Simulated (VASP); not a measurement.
# Pt in VASP: relaxation of the atoms with LDA

Aim: the relaxation of the atoms of Pt with LDA.

All numbers are computed with VASP 6.6.1; they aren't measurements. Logs are shortened: lines on timing, memory, paths and dates and some standing lists are left out, and cuts for length are marked.

**1. The cell of the first run**

The cell holds a slab with vacuum, 4 atoms: a = 2.753 Å, b = 2.753 Å, c = 23.744 Å, α = 90.00°, β = 90.00°, γ = 120.00°.

**2. Relaxation of the atoms, LDA**

File INCAR:

```
  ALGO = Normal
  DIPOL = 0.5 0.5 0.500
  EDIFF = 1E-7
  EDIFFG = -0.03
  ENCUT = 520
  GGA = CA
  IBRION = 2
  IDIPOL = 3
  ISIF = 2
  ISMEAR = 0
  LASPH = True
  LCHARG = False
  LDIPOL = True
  LREAL = False
  LWAVE = False
  NELM = 60
  NSW = 90
  PREC = Accurate
  SIGMA = 0.1
```

File KPOINTS:

```
k-points
0
Gamma
  12 12 1
```

File POSCAR:

```
Pt
1.0
    2.7531922022      0.0000000000      0.0000000000
   -1.3765961011      2.3843343886      0.0000000000
    0.0000000000      0.0000000000     23.7439160592
Pt
4
Selective dynamics
Direct
    0.6666666667      0.3333333333      0.3579864408  F F F
    0.3333333333      0.6666666667      0.4526621469  F F F
    0.0000000000      0.0000000000      0.5473378531  T T T
    0.6666666667      0.3333333333      0.6420135592  T T T
```

Potentials or basis: VASP PAW LDA potentials, release 64 (Pt).

Run with:

```sh
cat potpaw_LDA.64/Pt/POTCAR > POTCAR
mpirun -np 1 vasp_std > vasp.out
```

OUTCAR:

```text
EDIFF = 1E-7
   EDIFFG = -0.03
   ENCUT = 520
   GGA = CA
   IBRION = 2
   ISIF = 2
   ISMEAR = 0
   LASPH = True
   LREAL = False
   NELM = 60
   NSW = 90
   PREC = Accurate

 ion  position               nearest neighbor table
   1  0.667  0.333  0.358-   2 2.75   2 2.75   2 2.75
   2  0.333  0.667  0.453-   1 2.75   1 2.75   1 2.75   3 2.75   3 2.75   3 2.75
   3  0.000  0.000  0.547-   4 2.75   4 2.75   4 2.75   2 2.75   2 2.75   2 2.75
   4  0.667  0.333  0.642-   3 2.75   3 2.75   3 2.75

  LATTYP: Found a hexagonal cell.
 ALAT       =     2.7531922022
 C/A-ratio  =     8.6241403852

  Lattice vectors:

 A1 = (   2.7531922022,   0.0000000000,   0.0000000000)
 A2 = (  -1.3765961011,   2.3843343886,   0.0000000000)
 A3 = (   0.0000000000,   0.0000000000,  23.7439160592)

Analysis of symmetry for initial positions (statically):
=====================================================================
 Subroutine PRICEL returns:
 Original cell was already a primitive cell.

 Routine SETGRP: Setting up the symmetry group for a
 hexagonal supercell.

 Subroutine GETGRP returns: Found 12 space group operations
 (whereof  6 operations were pure point group operations)
 out of a pool of 24 trial point group operations.

The static configuration has the point symmetry C_3v.
 The point group associated with its full space group is D_3d.

Analysis of symmetry for dynamics (positions and initial velocities):
=====================================================================
 Subroutine PRICEL returns:
 Original cell was already a primitive cell.

 Routine SETGRP: Setting up the symmetry group for a
 hexagonal supercell.

 Subroutine GETGRP returns: Found 12 space group operations
 (whereof  6 operations were pure point group operations)
 out of a pool of 24 trial point group operations.

The dynamic configuration has the point symmetry C_3v.
 The point group associated with its full space group is D_3d.

Analysis of constrained symmetry for selective dynamics:
=====================================================================
 Subroutine PRICEL returns:
 Original cell was already a primitive cell.

 Routine SETGRP: Setting up the symmetry group for a
 hexagonal supercell.

[... 118 lines left out ...]
   EFERMI_NEDOS =   21; number of points for ismear=-14 and -15
   IALGO  =     38    algorithm
   IMIX   =      4    mixing-type and parameters
     AMIX     =   0.40;   BMIX     =  1.00
     AMIX_MAG =   1.60;   BMIX_MAG =  1.00
  volume/ion in A,a.u.               =      38.97       262.96
  Fermi-wavevector in a.u.,A,eV,Ry     =   1.040342  1.965961 14.725743  1.082312
  Thomas-Fermi vector in A             =   2.174913
   LORBIT       =      0    0 simple, 1 ext, 2 COOP (PROOUT), +10 PAW based schemes
   GGA     = CA    functional components
   LHFCALC =     F    Hartree Fock is set to
   AEXX    =    0.0000 exact exchange contribution
   IVDW    =     0    specifies the selected vdW correction
   LEPSILON=     F    determine dielectric tensor
   LRPA    =     F    only Hartree local field effects (RPA)
 conjugate gradient relaxation of ions
 non-spin polarized calculation
 Gauss-broadening in eV      SIGMA  =   0.10
  energy-cutoff  :      520.00
  volume of cell :      155.87
 maximum number of plane-waves:      4221
   NGX = 11   NGY = 11   NGZ = 89

--------------------------------------- Ionic step        1  -------------------------------------------

 number of electron      40.0000003 magnetization

 Free energy of the ion-electron system (eV)
  ---------------------------------------------------
  ext. energy  EPLUGINS =         0.00000000
  ---------------------------------------------------
  free energy    TOTEN  =       -28.46179621 eV

  energy without entropy =      -28.43506190  energy(sigma->0) =      -28.44842905

------------------------ aborting loop because EDIFF is reached ----------------------------------------

  FORCE on cell =-STRESS in cart. coord.  units (eV):
  Direction    XX          YY          ZZ          XY          YZ          ZX
  --------------------------------------------------------------------------------------
  -------------------------------------------------------------------------------------
  Total       -4.8699515     -4.8699515     -0.1322877      0.0000000      0.0000000      0.0000000
  in kB      -50.0586546    -50.0586546     -1.3597967      0.0000000      0.0000000      0.0000000
  external PRESSURE =     -33.8257020 kB  Pullay stress =       0.0000000 kB
[... 133 lines left out ...]
  FREE ENERGIE OF THE ION-ELECTRON SYSTEM (eV)
  ---------------------------------------------------
  free  energy   TOTEN  =       -28.4630877769 eV

  energy  without entropy=      -28.4361563745  energy(sigma->0) =      -28.44962208

 dipolmoment           0.000000      0.000000     -0.000022 electrons x Angstroem

--------------------------------------- Ionic step        5  -------------------------------------------

 number of electron      40.0000002 magnetization

 dipolmoment           0.000000      0.000000      0.000118 electrons x Angstroem

 Free energy of the ion-electron system (eV)
  ---------------------------------------------------
  ext. energy  EPLUGINS =         0.00000000
  ---------------------------------------------------
  free energy    TOTEN  =       -28.46334228 eV

  energy without entropy =      -28.43635574  energy(sigma->0) =      -28.44984901

 E-fermi :   0.5673     XC(G=0):  -6.0364

 val. band max:        0.4908918350   @ k =   0.2500   0.0833   0.0000
 cond. band min:       0.5769406366   @ k =   0.0000   0.0000   0.0000
 fundamental gap:      0.0860488016
 Fermi energy:         0.5672693755

 k-point     1 :       0.0000    0.0000    0.0000
  band No.  band energies     occupation
      1      -9.3446      2.00000
      2      -7.9446      2.00000
      3      -6.7939      2.00000
      4      -6.7774      2.00000
      5      -3.4350      2.00000
      6      -3.2789      2.00000
[... 502 lines left out ...]
     23       5.5759      0.00000
     24       6.3757      0.00000

------------------------ aborting loop because EDIFF is reached ----------------------------------------

 vacuum level on the upper side and lower side of the slab       (xc-potential included)        -0.094        -0.101

  FORCE on cell =-STRESS in cart. coord.  units (eV):
  Direction    XX          YY          ZZ          XY          YZ          ZX
  --------------------------------------------------------------------------------------
  -------------------------------------------------------------------------------------
  Total       -4.7870509     -4.7870509     -0.0340733      0.0000000      0.0000000      0.0000000
  in kB      -49.2065122    -49.2065122     -0.3502420      0.0000000      0.0000000      0.0000000
  external PRESSURE =     -32.9210888 kB  Pullay stress =       0.0000000 kB
[... 19 lines left out ...]
  FREE ENERGIE OF THE ION-ELECTRON SYSTEM (eV)
  ---------------------------------------------------
  free  energy   TOTEN  =       -28.4633422801 eV

  energy  without entropy=      -28.4363557436  energy(sigma->0) =      -28.44984901

 reached required accuracy - stopping structural energy minimisation

 vacuum level on the upper side and lower side of the slab         6.544         6.536
```

OSZICAR:

```text
N       E                     dE             d eps       ncg     rms          rms(c)
DAV:   1     0.271049514005E+03    0.27105E+03   -0.18057E+04   912   0.142E+03
DAV:   2    -0.152417609914E+02   -0.28629E+03   -0.27589E+03  1176   0.284E+02
DAV:   3    -0.298446208661E+02   -0.14603E+02   -0.13950E+02  1184   0.604E+01
DAV:   4    -0.302459382836E+02   -0.40132E+00   -0.39993E+00  1072   0.108E+01
[... 66 lines left out ...]
DAV:   6    -0.284633838585E+02   -0.27653E-04   -0.16651E-04  1144   0.847E-02    0.590E-02
DAV:   7    -0.284633492179E+02    0.34641E-04   -0.16576E-04  1136   0.822E-02    0.259E-02
DAV:   8    -0.284633426490E+02    0.65689E-05   -0.62214E-05  1104   0.460E-02    0.593E-03
DAV:   9    -0.284633423196E+02    0.32939E-06   -0.22143E-06  1088   0.106E-02    0.286E-03
DAV:  10    -0.284633422801E+02    0.39545E-07   -0.39137E-07   760   0.354E-03
   5 F= -.28463342E+02 E0= -.28449849E+02  d E =-.381597E-03
```

Wall time 5.2 min (1 thread of AMD EPYC 7R43 (Zen 3), shared host); peak memory 0.2 GiB.

What came out:

```yaml
Free_energy: -28.4633 eV
Energy_gained_by_relaxing: 0.4 meV/atom
Ionic_steps: 5
Band_gap_on_the_k_mesh: zero (band 20 reaches 1.19 eV, above the bottom of band 21 at -0.34 eV)
```

The path:
```csv
step,energy change (eV),largest force on free atoms (eV/Å),pressure (GPa)
1,0.0000,0.1992,-3.38
2,-0.0011,0.0388,-3.41
3,-0.0012,0.0509,-3.41
4,-0.0013,0.0428,-3.38
5,-0.0015,0.0197,-3.29
```

Final structure:
```yaml
crystal:
  lattice:
    - [2.75319, 0.00000, 0.00000]
    - [-1.37660, 2.38433, 0.00000]
    - [0.00000, 0.00000, 23.74392]
  atoms:
    - { symbol: Pt, position: [0.66667, 0.33333, 0.35799] }
    - { symbol: Pt, position: [0.33333, 0.66667, 0.45266] }
    - { symbol: Pt, position: [0.00000, 0.00000, 0.54666] }
    - { symbol: Pt, position: [0.66667, 0.33333, 0.64174] }
```

Caveat: spin-orbit coupling is left out, which moves the levels of the heavy elements.
